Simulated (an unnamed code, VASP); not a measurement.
# BaNiS2: VASP beside the unnamed code, part 2 of 3

Wanted: the spread between two codes on one cell, functional and k mesh. The cell is taken from a series of runs on this material, whose earlier steps may have relaxed, scaled, displaced or heated it; both programs get it as it stands.

VASP 6.6.1 and the unnamed code.

So far: Starting point; the unnamed code: zone-centre phonons, LDA.

### Step 3. VASP: zone-centre phonons, LDA

Level of this step: LDA, no spin polarisation; plane waves and PAW (Ba_sv, Ni, S) (VASP).

The same cell, functional (in two slightly different forms), mesh and smearing now go to VASP, with its own data sets.

Lines of VASP's logs that name or quote its potential files are left out.

File INCAR:

```
SYSTEM = BaNiS2
PREC = Accurate
ENCUT = 600
EDIFF = 1E-08
NELM = 120
ISMEAR = 1
SIGMA = 0.2
LREAL = .FALSE.
ALGO = Normal
GGA = PW92
NBANDS = 40
LASPH = .TRUE.
LORBIT = 11
LWAVE = .FALSE.
LCHARG = .FALSE.
ISIF = 2
IBRION = 8
GGA_COMPAT = .FALSE.
KPAR = 2
```

File POSCAR:

```
BaNiS2
1.0
    4.2951341673      0.0000000000      0.0000000000
    0.0000000000      4.2951341673      0.0000000000
    0.0000000000      0.0000000000      8.6579981029
Ba Ni S
2 2 4
Direct
    0.5000000000      0.0000000000      0.7996023396
    0.0000000000      0.5000000000      0.2003976604
    0.5000000000      0.0000000000      0.4123718149
    0.0000000000      0.5000000000      0.5876281851
    0.0000000000      0.0000000000      0.5000000000
    0.5000000000      0.5000000000      0.5000000000
    0.5000000000      0.0000000000      0.1540293944
    0.0000000000      0.5000000000      0.8459706056
```

File KPOINTS:

```
Automatic mesh
0
Gamma
8 8 4
0 0 0
```

Potentials, in the order of the species: Ba_sv, Ni and S (LDA family, release 64).

Started as:

```
mpirun -np 2 vasp_std
```

Output:

```text
[banner, memory and clock lines left out]
running    2 mpi-ranks, on    1 nodes
 distrk:  each k-point on    1 cores,    2 groups
 distr:  one band on    1 cores,    1 groups

 POSCAR found type information on POSCAR BaNiS
 POSCAR found :  3 types and       8 ions
|                                                                             |
|               ----> ADVICE to this user running VASP <----                  |
|                                                                             |
|     You enforced a specific xc type in the INCAR file but a different       |
|     [... a line on the potential file left out ...]
|     I HOPE YOU KNOW WHAT YOU ARE DOING!                                     |
|                                                                             |

 LDA part: xc-table for (Slater(with rela. corr.)+PW92), standard interpolation
 POSCAR, INCAR and KPOINTS ok, starting setup
 FFT: planning ... GRIDC
 FFT: planning ... GRID_SOFT
 FFT: planning ... GRID
 WAVECAR not read
 entering main loop
       N       E                     dE             d eps       ncg     rms          rms(c)
DAV:   1     0.615539451217E+03    0.61554E+03   -0.30084E+04  3600   0.177E+03
DAV:   2     0.331962059471E+02   -0.58234E+03   -0.55254E+03  3768   0.402E+02
DAV:   3    -0.473380210792E+02   -0.80534E+02   -0.77206E+02  5160   0.158E+02
DAV:   4    -0.518207064435E+02   -0.44827E+01   -0.44510E+01  5072   0.346E+01
DAV:   5    -0.520555944940E+02   -0.23489E+00   -0.23473E+00  5864   0.718E+00    0.259E+01
DAV:   6    -0.636730354476E+02   -0.11617E+02   -0.13595E+02  4768   0.149E+02    0.483E+01
DAV:   7    -0.483357955015E+02    0.15337E+02   -0.32687E+01  4688   0.863E+01    0.166E+01
DAV:   8    -0.467869057184E+02    0.15489E+01   -0.18740E+01  5464   0.593E+01    0.774E+00
DAV:   9    -0.468043016601E+02   -0.17396E-01   -0.32708E+00  5096   0.136E+01    0.279E+00
DAV:  10    -0.467625160869E+02    0.41786E-01   -0.19081E-01  5344   0.270E+00    0.151E+00
DAV:  11    -0.467522595330E+02    0.10257E-01   -0.46308E-02  5344   0.177E+00    0.403E-01
DAV:  12    -0.467523852033E+02   -0.12567E-03   -0.51803E-03  4696   0.516E-01    0.188E-01
DAV:  13    -0.467523994028E+02   -0.14200E-04   -0.91380E-04  4528   0.138E-01    0.814E-02
DAV:  14    -0.467523790896E+02    0.20313E-04   -0.14893E-04  5288   0.136E-01    0.222E-02
DAV:  15    -0.467523805042E+02   -0.14146E-05   -0.33629E-05  4664   0.387E-02    0.192E-02
DAV:  16    -0.467523798252E+02    0.67905E-06   -0.88848E-06  5344   0.163E-02    0.559E-03
DAV:  17    -0.467523796759E+02    0.14928E-06   -0.10557E-06  4296   0.561E-03    0.299E-03
DAV:  18    -0.467523796511E+02    0.24808E-07   -0.16674E-07  4856   0.186E-03    0.941E-04
DAV:  19    -0.467523796524E+02   -0.12806E-08   -0.39725E-08  4152   0.106E-03
   1 F= -.46752380E+02 E0= -.46751967E+02  d E =-.123935E-02
 Linear response reoptimize wavefunctions to high precision
DAV:   1    -0.467523796520E+02    0.33015E-09   -0.43787E-09  2832   0.451E-04
DAV:   2    -0.467523796520E+02   -0.54570E-11   -0.81295E-10  2776   0.221E-04
 Linear response DOF=           8
 Linear response progress:
  Degree of freedom:   1/  8
       N       E                     dE             d eps       ncg     rms          rms(c)
RMM:   1    -0.192379737966E+00   -0.19238E+00    0.24340E-01 15000   0.181E+00
RMM:   2    -0.198793596699E+00   -0.64139E-02   -0.38518E-02 14308   0.490E-01    0.983E-02
RMM:   3    -0.199573423794E+00   -0.77983E-03   -0.20114E-03 15702   0.141E-01    0.626E-02
RMM:   4    -0.199764539364E+00   -0.19112E-03   -0.33694E-04 14871   0.684E-02    0.164E-02
RMM:   5    -0.199853647427E+00   -0.89108E-04   -0.62703E-05 13104   0.446E-02    0.549E-02
RMM:   6    -0.199853560700E+00    0.86727E-07   -0.19324E-05 11996   0.322E-02    0.787E-03
RMM:   7    -0.199917393637E+00   -0.63833E-04   -0.12645E-05 14855   0.104E-02    0.216E-03
RMM:   8    -0.199916636086E+00    0.75755E-06   -0.24717E-06 16058   0.383E-03    0.154E-03
RMM:   9    -0.199922078645E+00   -0.54426E-05   -0.42160E-07 14076   0.260E-03    0.125E-03
RMM:  10    -0.199929286501E+00   -0.72079E-05   -0.16539E-07 13422   0.181E-03    0.207E-04
RMM:  11    -0.199928883184E+00    0.40332E-06   -0.30633E-09 17063   0.785E-04    0.112E-04
RMM:  12    -0.199928614116E+00    0.26907E-06    0.11801E-07 16302   0.450E-04    0.406E-05
RMM:  13    -0.199928553352E+00    0.60764E-07    0.63231E-08 17774   0.289E-04    0.219E-05
RMM:  14    -0.199928634123E+00   -0.80772E-07    0.52191E-08 18076   0.228E-04    0.113E-05
RMM:  15    -0.199928675142E+00   -0.41018E-07    0.99050E-08 17779   0.203E-04    0.393E-06
RMM:  16    -0.199928686608E+00   -0.11467E-07    0.66155E-08 18418   0.191E-04    0.237E-06
RMM:  17    -0.199928700759E+00   -0.14150E-07    0.91565E-08 18390   0.184E-04    0.713E-07
[...]
RMM:  14    -0.189489307894E+00    0.15757E-07   -0.75290E-09 18493   0.101E-04    0.317E-06
RMM:  15    -0.189489312935E+00   -0.50416E-08   -0.28893E-09 18195   0.933E-05    0.119E-06
 first order change of Fermi-energy   0.18412E-03
 force on displaced ion       3 direction 1 :  -5.964   0.000  -0.013
 Linear response progress:
  Degree of freedom:   4/  8
       N       E                     dE             d eps       ncg     rms          rms(c)
[...]
RMM:  15    -0.108507393918E+00    0.62534E-08   -0.15195E-07 18084   0.135E-04    0.135E-06
RMM:  16    -0.108507394225E+00   -0.30721E-09   -0.15223E-07 17457   0.132E-04    0.543E-07
RMM:  17    -0.108507393243E+00    0.98267E-09   -0.15670E-07 16780   0.131E-04    0.203E-07
RMM:  18    -0.108507391880E+00    0.13630E-08   -0.11020E-07 16273   0.131E-04    0.136E-07
RMM:  19    -0.108507390978E+00    0.90205E-09   -0.13253E-07 15814   0.131E-04    0.847E-08
 first order change of Fermi-energy  -0.36004E-03
 force on displaced ion       5 direction 1 :  -7.294   0.000   0.002
 Linear response progress:
  Degree of freedom:   6/  8
       N       E                     dE             d eps       ncg     rms          rms(c)
RMM:   1    -0.126757406124E+00   -0.12676E+00   -0.24041E-03 14625   0.132E+00
RMM:   2    -0.119385542523E+00    0.73719E-02   -0.86155E-03  9339   0.505E-01    0.131E-01
RMM:   3    -0.119706854860E+00   -0.32131E-03   -0.10896E-03  9858   0.153E-01    0.135E-01
RMM:   4    -0.119842413673E+00   -0.13556E-03   -0.40312E-04  8983   0.137E-01    0.150E-01
RMM:   5    -0.119844996773E+00   -0.25831E-05   -0.15007E-04  8534   0.954E-02    0.387E-02
RMM:   6    -0.119958594194E+00   -0.11360E-03   -0.51613E-05 11401   0.243E-02    0.673E-03
RMM:   7    -0.119932371331E+00    0.26223E-04   -0.94929E-06 12663   0.883E-03    0.475E-03
RMM:   8    -0.119924711492E+00    0.76598E-05   -0.54500E-07 10483   0.638E-03    0.288E-03
RMM:   9    -0.119926337068E+00   -0.16256E-05   -0.87155E-07 10902   0.439E-03    0.779E-04
RMM:  10    -0.119930381040E+00   -0.40440E-05   -0.87971E-07 13732   0.165E-03    0.383E-04
RMM:  11    -0.119930291354E+00    0.89685E-07    0.39197E-08 13831   0.657E-04    0.179E-04
RMM:  12    -0.119930342963E+00   -0.51608E-07   -0.36292E-07 15220   0.313E-04    0.459E-05
RMM:  13    -0.119930210115E+00    0.13285E-06   -0.53963E-07 14741   0.200E-04    0.180E-05
RMM:  14    -0.119930236758E+00   -0.26644E-07   -0.78266E-07 15374   0.159E-04    0.685E-06
RMM:  15    -0.119930254276E+00   -0.17518E-07   -0.58829E-07 15405   0.144E-04    0.328E-06
RMM:  16    -0.119930252707E+00    0.15696E-08   -0.64595E-07 14872   0.140E-04    0.859E-07
RMM:  17    -0.119930256969E+00   -0.42623E-08   -0.68483E-07 14209   0.138E-04    0.683E-07
RMM:  18    -0.119930259850E+00   -0.28812E-08   -0.61997E-07 13459   0.137E-04    0.163E-07
RMM:  19    -0.119930259721E+00    0.12949E-09   -0.64303E-07 12967   0.137E-04    0.143E-07
RMM:  20    -0.119930260349E+00   -0.62796E-09   -0.60840E-07 12741   0.137E-04    0.881E-08
 first order change of Fermi-energy   0.58257E-03
 force on displaced ion       5 direction 3 :   0.000   0.000  -5.951
 Linear response progress:
  Degree of freedom:   7/  8
       N       E                     dE             d eps       ncg     rms          rms(c)
RMM:   1    -0.114845893947E+00   -0.11485E+00    0.43303E-03 16878   0.128E+00
RMM:   2    -0.110626954053E+00    0.42189E-02   -0.58319E-03 12106   0.343E-01    0.907E-02
RMM:   3    -0.111143234532E+00   -0.51628E-03   -0.89683E-04 13275   0.982E-02    0.400E-02
RMM:   4    -0.111558125162E+00   -0.41489E-03   -0.20657E-04 13672   0.414E-02    0.211E-02
RMM:   5    -0.111650873838E+00   -0.92749E-04   -0.61036E-05 12360   0.453E-02    0.658E-02
RMM:   6    -0.111655063880E+00   -0.41900E-05   -0.29320E-05 12191   0.372E-02    0.106E-02
RMM:   7    -0.111656022140E+00   -0.95826E-06   -0.12977E-05 13984   0.105E-02    0.538E-03
RMM:   8    -0.111659309546E+00   -0.32874E-05   -0.23080E-06 14553   0.525E-03    0.301E-03
RMM:   9    -0.111667385783E+00   -0.80762E-05   -0.44753E-07 15564   0.239E-03    0.169E-03
RMM:  10    -0.111671329870E+00   -0.39441E-05    0.94263E-07 16125   0.108E-03    0.322E-04
RMM:  11    -0.111671502283E+00   -0.17241E-06    0.36720E-06 17533   0.451E-04    0.135E-04
RMM:  12    -0.111671762710E+00   -0.26043E-06   -0.72169E-07 17699   0.253E-04    0.460E-05
RMM:  13    -0.111671733240E+00    0.29470E-07    0.34919E-07 18073   0.192E-04    0.194E-05
RMM:  14    -0.111671692851E+00    0.40388E-07   -0.19730E-07 18531   0.168E-04    0.540E-06
RMM:  15    -0.111671691738E+00    0.11137E-08   -0.23275E-08 18274   0.160E-04    0.510E-06
 first order change of Fermi-energy   0.39004E-03
 force on displaced ion       7 direction 1 :  -4.300   0.000  -0.002
 Linear response progress:
  Degree of freedom:   8/  8
       N       E                     dE             d eps       ncg     rms          rms(c)
RMM:   1    -0.128807336561E+00   -0.12881E+00   -0.11086E-02  8411   0.138E+00
RMM:   2    -0.121622744778E+00    0.71846E-02   -0.47328E-03  5343   0.454E-01    0.211E-01
RMM:   3    -0.122344492970E+00   -0.72175E-03   -0.15766E-03  5358   0.218E-01    0.199E-01
RMM:   4    -0.122803654685E+00   -0.45916E-03   -0.16017E-03  5425   0.268E-01    0.322E-01
RMM:   5    -0.122624634963E+00    0.17902E-03   -0.11262E-03  5184   0.225E-01    0.119E-01
RMM:   6    -0.122564177061E+00    0.60458E-04   -0.29774E-04  5371   0.118E-01    0.241E-02
RMM:   7    -0.122572906352E+00   -0.87293E-05   -0.50526E-05  6737   0.227E-02    0.114E-02
RMM:   8    -0.122559591461E+00    0.13315E-04   -0.71615E-06  6297   0.129E-02    0.437E-03
RMM:   9    -0.122561522281E+00   -0.19308E-05   -0.46850E-07  7381   0.620E-03    0.188E-03
RMM:  10    -0.122565758405E+00   -0.42361E-05   -0.14300E-06  7681   0.230E-03    0.431E-04
RMM:  11    -0.122564997820E+00    0.76059E-06   -0.25188E-07  8488   0.831E-04    0.192E-04
RMM:  12    -0.122565066281E+00   -0.68461E-07   -0.55114E-07  8796   0.372E-04    0.110E-04
RMM:  13    -0.122565139313E+00   -0.73032E-07    0.66146E-07  8695   0.238E-04    0.285E-05
RMM:  14    -0.122565116435E+00    0.22877E-07   -0.37734E-07  9009   0.181E-04    0.134E-05
RMM:  15    -0.122565089148E+00    0.27288E-07   -0.19759E-07  8953   0.162E-04    0.448E-06
RMM:  16    -0.122565101323E+00   -0.12175E-07   -0.35119E-07  9003   0.155E-04    0.190E-06
RMM:  17    -0.122565109039E+00   -0.77160E-08   -0.24570E-07  8636   0.152E-04    0.685E-07
RMM:  18    -0.122565109343E+00   -0.30453E-09   -0.33368E-07  8091   0.151E-04    0.415E-07
RMM:  19    -0.122565108860E+00    0.48270E-09   -0.29978E-07  7833   0.151E-04    0.157E-07
RMM:  20    -0.122565109226E+00   -0.36584E-09   -0.33218E-07  7623   0.151E-04    0.111E-07
RMM:  21    -0.122565109196E+00    0.30639E-10   -0.31389E-07  7602   0.151E-04    0.557E-08
 first order change of Fermi-energy   0.61721E+00
 force on displaced ion       7 direction 3 :   0.000   0.000  -9.261
 Linear response finished
```

(Part 2 of 3 ends here.)

[Lines on the potential files, build, host, timing and source positions are cut from VASP's logs without a mark.]

[Logs are printed without paths, hosts, clocks, repeated set-up lines and the standing remarks that a program may print on its own settings, such as how far it seeks lower states.]

[Hosts, paths, dates, database ids (printed as entryN), source tags and the programs' standing remarks are cut or masked in the printed files.]

[VASP runs that did not converge can be left out without a line of their own.]
